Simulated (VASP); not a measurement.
# AlPd (F-43m) in VASP: further runs, part 2 of 2

VASP 6.6.1. Earlier steps stand in the parts before.

## (3) Single point, PBE, collinear spin

This run uses another cell than the first one, of 22.08 Å³/atom.

The input, INCAR:

```
PREC = Accurate
ENCUT = 500
EDIFF = 1E-6
ISMEAR = 0
SIGMA = 0.1
LREAL = F
LASPH = T
NELM = 200
ALGO = Normal
ISIF = 2
LWAVE = F
LCHARG = F
ISPIN = 2
MAGMOM = 0 1
LORBIT = 11
LMAXMIX = 4
GGA = PE
NBANDS = 18
GGA_COMPAT = F
```

The input, KPOINTS:

```
regular mesh
0
Gamma
  6 6 6
```

The input, POSCAR:

```
AlPd
1.0
    0.0000000000      2.8052460037      2.8052460037
    2.8052460037      0.0000000000      2.8052460037
    2.8052460037      2.8052460037      0.0000000000
Al Pd
1 1
Direct
    0.2500000000      0.2500000000      0.2500000000
    0.0000000000      0.0000000000      0.0000000000
```

Potentials or basis: VASP PAW PBE potentials, release 64 (Al, Pd).

The run is started by

```bash
$ cat potpaw_PBE.64/Al/POTCAR potpaw_PBE.64/Pd/POTCAR > POTCAR
$ mpirun -np 1 vasp_std > vasp.out
```

OUTCAR:

```text
PREC = Accurate
   ENCUT = 500
   EDIFF = 1E-6
   ISMEAR = 0
   LREAL = F
   LASPH = T
   NELM = 200
   ISIF = 2
   ISPIN = 2
   LORBIT = 11
   GGA = PE

 ion  position               nearest neighbor table
   1  0.250  0.250  0.250-   2 2.43   2 2.43   2 2.43   2 2.43
   2  0.000  0.000  0.000-   1 2.43   1 2.43   1 2.43   1 2.43

  LATTYP: Found a face centered cubic cell.
 ALAT       =     5.6104920074

  Lattice vectors:

 A1 = (   0.0000000000,   2.8052460037,   2.8052460037)
 A2 = (   2.8052460037,   0.0000000000,   2.8052460037)
 A3 = (   2.8052460037,   2.8052460037,   0.0000000000)

Analysis of symmetry for initial positions (statically):
=====================================================================
 Subroutine PRICEL returns:
 Original cell was already a primitive cell.

 Routine SETGRP: Setting up the symmetry group for a
 face centered cubic supercell.

 Subroutine GETGRP returns: Found 24 space group operations
 (whereof 24 operations were pure point group operations)
 out of a pool of 48 trial point group operations.

The static configuration has the point symmetry T_d .

Analysis of symmetry for dynamics (positions and initial velocities):
=====================================================================
 Subroutine PRICEL returns:
 Original cell was already a primitive cell.

 Routine SETGRP: Setting up the symmetry group for a
 face centered cubic supercell.

 Subroutine GETGRP returns: Found 24 space group operations
 (whereof 24 operations were pure point group operations)
 out of a pool of 48 trial point group operations.

The dynamic configuration has the point symmetry T_d .

Analysis of structural, dynamic, and magnetic symmetry:
=====================================================================
 Subroutine PRICEL returns:
 Original cell was already a primitive cell.

 Routine SETGRP: Setting up the symmetry group for a
 face centered cubic supercell.

 Subroutine GETGRP returns: Found 24 space group operations
 (whereof 24 operations were pure point group operations)
 out of a pool of 48 trial point group operations.

The overall configuration has the point symmetry T_d .

 Subroutine INISYM returns: Found 24 space group operations
 (whereof 24 operations are pure point group operations),
 and found     1 'primitive' translations

----------------------------------------------------------------------------------------

                                     Primitive cell

  volume of cell :      44.1512

  direct lattice vectors                    reciprocal lattice vectors
     0.000000000  2.805246004  2.805246004    -0.178237488  0.178237488  0.178237488
     2.805246004  0.000000000  2.805246004     0.178237488 -0.178237488  0.178237488
     2.805246004  2.805246004  0.000000000     0.178237488  0.178237488 -0.178237488

  length of vectors
     3.967216944  3.967216944  3.967216944     0.308716384  0.308716384  0.308716384

  position of ions in fractional coordinates (direct lattice)
     0.250000000  0.250000000  0.250000000
     0.000000000  0.000000000  0.000000000

  ion indices of the primitive-cell ions
   primitive index   ion index
                 1           1
                 2           2

[... 57 lines left out ...]
   LNONCOLLINEAR =      F non collinear calculations
   LSORBIT =      F    spin-orbit coupling
   LASPH  =      T    aspherical Exc in radial PAW
   ENCUT  =  500.0 eV  36.75 Ry    6.06 a.u.   7.23  7.23  7.23*2*pi/ulx,y,z
   NELM   =    200;   NELMIN=  2; NELMDL= -5     # of ELM steps
   EDIFF  = 0.1E-05   stopping-criterion for ELM
   LREAL  =      F    real-space projection
   EDIFFG = 0.1E-04   stopping-criterion for IOM
   NSW    =      0    number of steps for IOM
   IBRION =     -1    ionic relax: 0-MD 1-quasi-New 2-CG
   NFREE  =      0    steps in history (QN), initial steepest desc. (CG)
   ISIF   =      2    stress and relaxation
   ISYM   =      2    0-nonsym 1-usesym 2-fastsym
   POTIM  = 0.5000    time-step for ionic-motion
   TEBEG  =    0.0;   TEEND  =   0.0 temperature during run
   PSTRESS=    0.0 pullay stress
   NELECT =      13.0000    total number of electrons
   NUPDOWN=      -1.0000    fix difference up-down
   EMIN   =  10.00;   EMAX   =-10.00  energy-range for DOS
   EFERMI =   0.00;   METHOD = LEGACY
   ISMEAR =     0;   SIGMA  =   0.10  broadening in eV -4-tet -1-fermi 0-gaus
   EFERMI_NEDOS =   21; number of points for ismear=-14 and -15
   IALGO  =     38    algorithm
   IMIX   =      4    mixing-type and parameters
     AMIX     =   0.40;   BMIX     =  1.00
     AMIX_MAG =   1.60;   BMIX_MAG =  1.00
  volume/ion in A,a.u.               =      22.08       148.97
  Fermi-wavevector in a.u.,A,eV,Ry     =   1.089118  2.058135 16.138936  1.186178
  Thomas-Fermi vector in A             =   2.225314
   LORBIT       =     11    0 simple, 1 ext, 2 COOP (PROOUT), +10 PAW based schemes
   GGA     = PE    functional components
   LHFCALC =     F    Hartree Fock is set to
   AEXX    =    0.0000 exact exchange contribution
   IVDW    =     0    specifies the selected vdW correction
   LEPSILON=     F    determine dielectric tensor
   LRPA    =     F    only Hartree local field effects (RPA)
 spin polarized calculation
 Gauss-broadening in eV      SIGMA  =   0.10
  energy-cutoff  :      500.00
  volume of cell :       44.15
 maximum number of plane-waves:      1139
 NGX is ok and might be reduce to    30
   NGX = 15   NGY = 15   NGZ = 15

 number of electron      12.9999996 magnetization      -0.0031234

 number of electron      12.9999996 magnetization       0.0003185

 Free energy of the ion-electron system (eV)
  ---------------------------------------------------
  ext. energy  EPLUGINS =         0.00000000
  ---------------------------------------------------
  free energy    TOTEN  =        -9.12267038 eV

  energy without entropy =       -9.11312792  energy(sigma->0) =       -9.11789915

 E-fermi :   4.8341     XC(G=0):  -9.6744

 val. band max:        4.7393905902   @ k =  -0.3333   0.1667   0.0000
 cond. band min:       4.8629807235   @ k =   0.5000   0.3333   0.0000
 fundamental gap:      0.1235901333
 Fermi energy:         4.8340814289

 spin component 1

 k-point     1 :       0.0000    0.0000    0.0000
  band No.  band energies     occupation
      1      -2.4315      1.00000
      2       1.3228      1.00000
      3       1.3228      1.00000
      4       1.3228      1.00000
      5       2.1542      1.00000
      6       2.1542      1.00000
[... 312 lines left out ...]
      4       2.1096      1.00000
      5       2.2597      1.00000
      6       3.9331      1.00000
[... 10 lines left out ...]
     17      22.6434      0.00000
     18      22.9218      0.00000
 Fermi energy:         4.8340814289

 spin component 2

 k-point     1 :       0.0000    0.0000    0.0000
  band No.  band energies     occupation
      1      -2.4313      1.00000
      2       1.3228      1.00000
      3       1.3228      1.00000
      4       1.3228      1.00000
      5       2.1541      1.00000
      6       2.1541      1.00000
[... 313 lines left out ...]
      5       2.2597      1.00000
      6       3.9332      1.00000
[... 10 lines left out ...]
     17      22.6435      0.00000
     18      22.9220      0.00000

------------------------ aborting loop because EDIFF is reached ----------------------------------------

  FORCE on cell =-STRESS in cart. coord.  units (eV):
  Direction    XX          YY          ZZ          XY          YZ          ZX
  --------------------------------------------------------------------------------------
  -------------------------------------------------------------------------------------
  Total        0.0365727      0.0365727      0.0365727     -0.0000000      0.0000000      0.0000000
  in kB        1.3271648      1.3271648      1.3271648     -0.0000000      0.0000000      0.0000000
  external PRESSURE =       1.3271648 kB  Pullay stress =       0.0000000 kB

 VOLUME and BASIS-vectors are now :
 -----------------------------------------------------------------------------
  energy-cutoff  :      500.00
  volume of cell :       44.15
      direct lattice vectors                 reciprocal lattice vectors
     0.000000000  2.805246004  2.805246004    -0.178237488  0.178237488  0.178237488
     2.805246004  0.000000000  2.805246004     0.178237488 -0.178237488  0.178237488
     2.805246004  2.805246004  0.000000000     0.178237488  0.178237488 -0.178237488

 POSITION                                       TOTAL-FORCE (eV/Angst)
 -----------------------------------------------------------------------------------
      1.40262      1.40262      1.40262        -0.000000     -0.000000     -0.000000
      0.00000      0.00000      0.00000         0.000000      0.000000      0.000000
 -----------------------------------------------------------------------------------
    total drift:                               -0.000000     -0.000000     -0.000000

  FREE ENERGIE OF THE ION-ELECTRON SYSTEM (eV)
  ---------------------------------------------------
  free  energy   TOTEN  =        -9.1226703826 eV

  energy  without entropy=       -9.1131279243  energy(sigma->0) =       -9.11789915

 total charge

# of ion       s       p       d       tot
------------------------------------------
    1        0.488   0.307   0.000   0.795
    2        0.607   0.301   8.678   9.586
--------------------------------------------------
tot          1.096   0.607   8.678  10.381

 magnetization (x)

# of ion       s       p       d       tot
------------------------------------------
    1        0.000   0.000   0.000   0.000
    2        0.000   0.000  -0.000   0.000
--------------------------------------------------
tot          0.000   0.000  -0.000   0.000
```

stdout:

```text
POSCAR found type information on POSCAR AlPd
 POSCAR found :  2 types and       2 ions
 scaLAPACK will be used
 LDA part: xc-table for (Slater+PW92), standard interpolation
 POSCAR, INCAR and KPOINTS ok, starting setup
 FFT: planning ... GRIDC
 FFT: planning ... GRID_SOFT
 FFT: planning ... GRID
 WAVECAR not read
 entering main loop
```

Wall time 26 s (1 thread of Intel Xeon 6975P-C, shared host); peak memory 0.19 GiB.

Results:

```
Free energy                                           : -9.1227 eV
Pressure                                              : 0.1 GPa
Net moment                                            : 0.00 μB per cell
Valence electrons inside the program's atomic spheres : Al 0.80; Pd 9.59
```

## (4) Single point, PBE

This run uses another cell than the first one, of 22.08 Å³/atom.

The input, INCAR:

```
SYSTEM = AlPd
PREC = Accurate
ENCUT = 500
EDIFF = 1E-6
ISMEAR = 0
SIGMA = 0.1
LREAL = .FALSE.
LASPH = .TRUE.
NELM = 120
ALGO = Normal
ISIF = 2
LWAVE = .FALSE.
LCHARG = .FALSE.
GGA = PE
NBANDS = 14
GGA_COMPAT = .FALSE.
```

The input, KPOINTS:

```
Automatic mesh
0
G
  18 18 18
  0 0 0
```

POSCAR is that of step 3.

The run is started by

```bash
$ cat potpaw_PBE.64/Al/POTCAR potpaw_PBE.64/Pd/POTCAR > POTCAR
$ mpirun -np 1 vasp_std > vasp.out
```

Wall time 90 s (1 thread of Intel Xeon 6975P-C, shared host); peak memory 0.26 GiB.

The run converged. Its results:

* Free energy: -9.1354 eV
* Pressure: 0.1 GPa
* Band gap on the k mesh: zero (an odd number of electrons rules out a gap without spin polarisation)

Levels at points of the mesh, in eV from the Fermi level:
```tsv
k point	band 2	band 3	band 4	band 5	band 6	band 7	band 8	band 9	band 10	band 11
(0.00, 0.00, 0.00)	-3.58	-3.58	-3.58	-2.75	-2.75	7.31	7.31	7.31	7.50	7.50
(0.50, 0.00, 0.00)	-3.41	-3.41	-2.65	-2.59	-2.59	-1.68	4.72	4.72	7.31	8.59
(0.50, 0.50, 0.00)	-4.08	-2.77	-2.77	-2.43	-1.82	-0.73	1.90	1.90	5.88	6.53
```

## (5) Relaxation of cell and atoms, PBE

This run uses another cell than the first one, of 22.08 Å³/atom.

The input, INCAR:

```
PREC = Accurate
ENCUT = 500
EDIFF = 1E-7
ISMEAR = 0
SIGMA = 0.1
LREAL = F
LASPH = T
NELM = 120
ALGO = Normal
ISIF = 3
LWAVE = F
LCHARG = F
GGA = PE
IBRION = 2
NSW = 100
EDIFFG = -0.01
GGA_COMPAT = F
NELMIN = 4
```

The input, KPOINTS:

```
Automatic mesh
0
Gamma
  18 18 18
```

POSCAR is that of step 4.

Potentials or basis: VASP PAW PBE potentials, release 64 (Al, Pd).

The run is started by

```bash
$ cat potpaw_PBE.64/Al/POTCAR potpaw_PBE.64/Pd/POTCAR > POTCAR
$ mpirun -np 1 vasp_std > vasp.out
```

OUTCAR:

```text
PREC = Accurate
   ENCUT = 500
   EDIFF = 1E-7
   ISMEAR = 0
   LREAL = F
   LASPH = T
   NELM = 120
   ISIF = 3
   GGA = PE
   IBRION = 2
   NSW = 100
   EDIFFG = -0.01
   NELMIN = 4

 ion  position               nearest neighbor table
   1  0.250  0.250  0.250-   2 2.43   2 2.43   2 2.43   2 2.43
   2  0.000  0.000  0.000-   1 2.43   1 2.43   1 2.43   1 2.43

  LATTYP: Found a face centered cubic cell.
 ALAT       =     5.6104920074

  Lattice vectors:

 A1 = (   0.0000000000,   2.8052460037,   2.8052460037)
 A2 = (   2.8052460037,   0.0000000000,   2.8052460037)
 A3 = (   2.8052460037,   2.8052460037,   0.0000000000)

Analysis of symmetry for initial positions (statically):
=====================================================================
 Subroutine PRICEL returns:
 Original cell was already a primitive cell.

 Routine SETGRP: Setting up the symmetry group for a
 face centered cubic supercell.

 Subroutine GETGRP returns: Found 24 space group operations
 (whereof 24 operations were pure point group operations)
 out of a pool of 48 trial point group operations.

The static configuration has the point symmetry T_d .

Analysis of symmetry for dynamics (positions and initial velocities):
=====================================================================
 Subroutine PRICEL returns:
 Original cell was already a primitive cell.

 Routine SETGRP: Setting up the symmetry group for a
 face centered cubic supercell.

 Subroutine GETGRP returns: Found 24 space group operations
 (whereof 24 operations were pure point group operations)
 out of a pool of 48 trial point group operations.

The dynamic configuration has the point symmetry T_d .

 Subroutine INISYM returns: Found 24 space group operations
[... 169 lines left out ...]
 -----------------------------------------------------------------------------------
      1.40262      1.40262      1.40262         0.000000      0.000000      0.000000
      0.00000      0.00000      0.00000        -0.000000     -0.000000     -0.000000
 -----------------------------------------------------------------------------------
    total drift:                               -0.000000     -0.000000     -0.000000

  FREE ENERGIE OF THE ION-ELECTRON SYSTEM (eV)
  ---------------------------------------------------
  free  energy   TOTEN  =        -9.1354440547 eV

  energy  without entropy=       -9.1328828965  energy(sigma->0) =       -9.13416348

--------------------------------------- Ionic step        2  -------------------------------------------

 number of electron      12.9999996 magnetization

 Free energy of the ion-electron system (eV)
  ---------------------------------------------------
  ext. energy  EPLUGINS =         0.00000000
  ---------------------------------------------------
  free energy    TOTEN  =        -9.13545844 eV

  energy without entropy =       -9.13289442  energy(sigma->0) =       -9.13417643

 E-fermi :   4.8798     XC(G=0):  -9.6645

 val. band max:        4.8734420606   @ k =   0.5000   0.2778   0.0556
 cond. band min:       4.9187255997   @ k =   0.4444   0.1667   0.0556
 fundamental gap:      0.0452835392
 Fermi energy:         4.8798480991

 k-point     1 :       0.0000    0.0000    0.0000
  band No.  band energies     occupation
      1      -2.4381      2.00000
      2       1.3081      2.00000
      3       1.3081      2.00000
      4       1.3081      2.00000
      5       2.1377      2.00000
      6       2.1377      2.00000
      7      12.1799      0.00000
      8      12.1799      0.00000
      9      12.1799      0.00000
     10      12.3619      0.00000
[... 287 lines left out ...]
 k-point    24 :      -0.2222    0.0556    0.0000
  band No.  band energies     occupation
      1      -1.6636      2.00000
      2       1.2615      2.00000
      3       1.4501      2.00000
      4       1.4539      2.00000
      5       2.0901      2.00000
      6       2.1845      2.00000
      7       7.2473      0.00000
      8       9.8067      0.00000
      9      10.9263      0.00000
     10      12.8503      0.00000

 [... further k-points ...]
[... 5 lines left out ...]
  --------------------------------------------------------------------------------------
  -------------------------------------------------------------------------------------
  Total       -0.0088329     -0.0088329     -0.0088329      0.0000000      0.0000000     -0.0000000
  in kB       -0.3199369     -0.3199369     -0.3199369      0.0000000      0.0000000     -0.0000000
  external PRESSURE =      -0.3199369 kB  Pullay stress =       0.0000000 kB

 VOLUME and BASIS-vectors are now :
 -----------------------------------------------------------------------------
  energy-cutoff  :      500.00
  volume of cell :       44.23
      direct lattice vectors                 reciprocal lattice vectors
    -0.000000000  2.806981806  2.806981806    -0.178127268  0.178127268  0.178127268
     2.806981806  0.000000000  2.806981806     0.178127268 -0.178127268  0.178127268
     2.806981806  2.806981806 -0.000000000     0.178127268  0.178127268 -0.178127268

 POSITION                                       TOTAL-FORCE (eV/Angst)
 -----------------------------------------------------------------------------------
      1.40349      1.40349      1.40349        -0.000000     -0.000000     -0.000000
      5.61396      5.61396      5.61396         0.000000      0.000000      0.000000
 -----------------------------------------------------------------------------------
    total drift:                               -0.000000     -0.000000     -0.000000

  FREE ENERGIE OF THE ION-ELECTRON SYSTEM (eV)
  ---------------------------------------------------
  free  energy   TOTEN  =        -9.1354584441 eV

  energy  without entropy=       -9.1328944176  energy(sigma->0) =       -9.13417643

 reached required accuracy - stopping structural energy minimisation
```

CONTCAR:

```text
AlPd
   1.00000000000000
    -0.0000000000000000    2.8069818055845688    2.8069818055845688
     2.8069818055845688    0.0000000000000000    2.8069818055845688
     2.8069818055845688    2.8069818055845688   -0.0000000000000000
  Al              Pd
     1     1
Direct
     0.2500000000000000    0.2500000000000000    0.2500000000000000
     1.0000000000000000    1.0000000000000000    1.0000000000000000

  0.00000000E+00  0.00000000E+00  0.00000000E+00
  0.00000000E+00  0.00000000E+00  0.00000000E+00
```

Wall time 1.9 min (1 thread of Intel Xeon 6975P-C, shared host); peak memory 0.25 GiB.

Results:

| Item | Value |
| --- | --- |
| Free energy | -9.1355 eV |
| Relaxed volume | 22.12 Å³/atom |
| Relaxed cell | a = 3.970 Å, b = 3.970 Å, c = 3.970 Å, α = 60.00°, β = 60.00°, γ = 60.00° |
| Space group after relaxing (to 0.1 Å) | F-43m (No. 216) |
| Energy gained by relaxing | 0.0 meV/atom |
| Ionic steps | 2 |
| Pressure after relaxing | 0.0 GPa |
| Band gap on the k mesh | zero (an odd number of electrons rules out a gap without spin polarisation) |

Final structure:
```
Al Pd
1.0
     0.00000    2.80698    2.80698
     2.80698    0.00000    2.80698
     2.80698    2.80698    0.00000
Al Pd
1 1
Direct
  0.25000 0.25000 0.25000
  0.00000 0.00000 0.00000
```

Levels at points of the mesh, in eV from the Fermi level:
| k point | band 3 | band 4 | band 5 | band 6 | band 7 | band 8 | band 9 | band 10 |
| --- | --- | --- | --- | --- | --- | --- | --- | --- |
| (0.00, 0.00, 0.00) | -3.57 | -3.57 | -2.74 | -2.74 | 7.30 | 7.30 | 7.30 | 7.48 |
| (0.50, 0.00, 0.00) | -3.40 | -2.64 | -2.59 | -2.59 | -1.68 | 4.72 | 4.72 | 7.31 |
| (0.50, 0.50, 0.00) | -2.77 | -2.77 | -2.42 | -1.82 | -0.73 | 1.90 | 1.90 | 5.87 |

## (6) Summary

| task | spin | cell | k mesh | gap on the mesh (eV) | pressure (GPa) | relaxed volume (Å³/atom) |
| --- | --- | --- | --- | --- | --- | --- |
| relaxation of cell and atoms | off | relaxed from a = 3.761 Å, angles 60.0°, 2 atoms | 6 × 6 × 6 | none | 0.0 | 22.11 |
| single point | collinear | a = 3.967 Å, angles 60.0°, 2 atoms | 6 × 6 × 6 | none | 0.1 | - |
| single point | off | a = 3.967 Å, angles 60.0°, 2 atoms | 18 × 18 × 18 | none | 0.1 | - |
| relaxation of cell and atoms | off | relaxed from a = 3.967 Å, angles 60.0°, 2 atoms | 18 × 18 × 18 | none | 0.0 | 22.12 |

Alike in all rows: level PBE; potentials or basis VASP PAW PBE potentials, release 64 (Al, Pd); cutoff (eV) 500; smearing gaussian 0.1 eV.

Caveats: the volume moved by over 15 % at a fixed basis, so the end points are rough (at least some runs).

Absolute energies hang on the potentials; compare differences alone.

The gap in the log of VASP goes by the Fermi energy; the results here count the filled bands.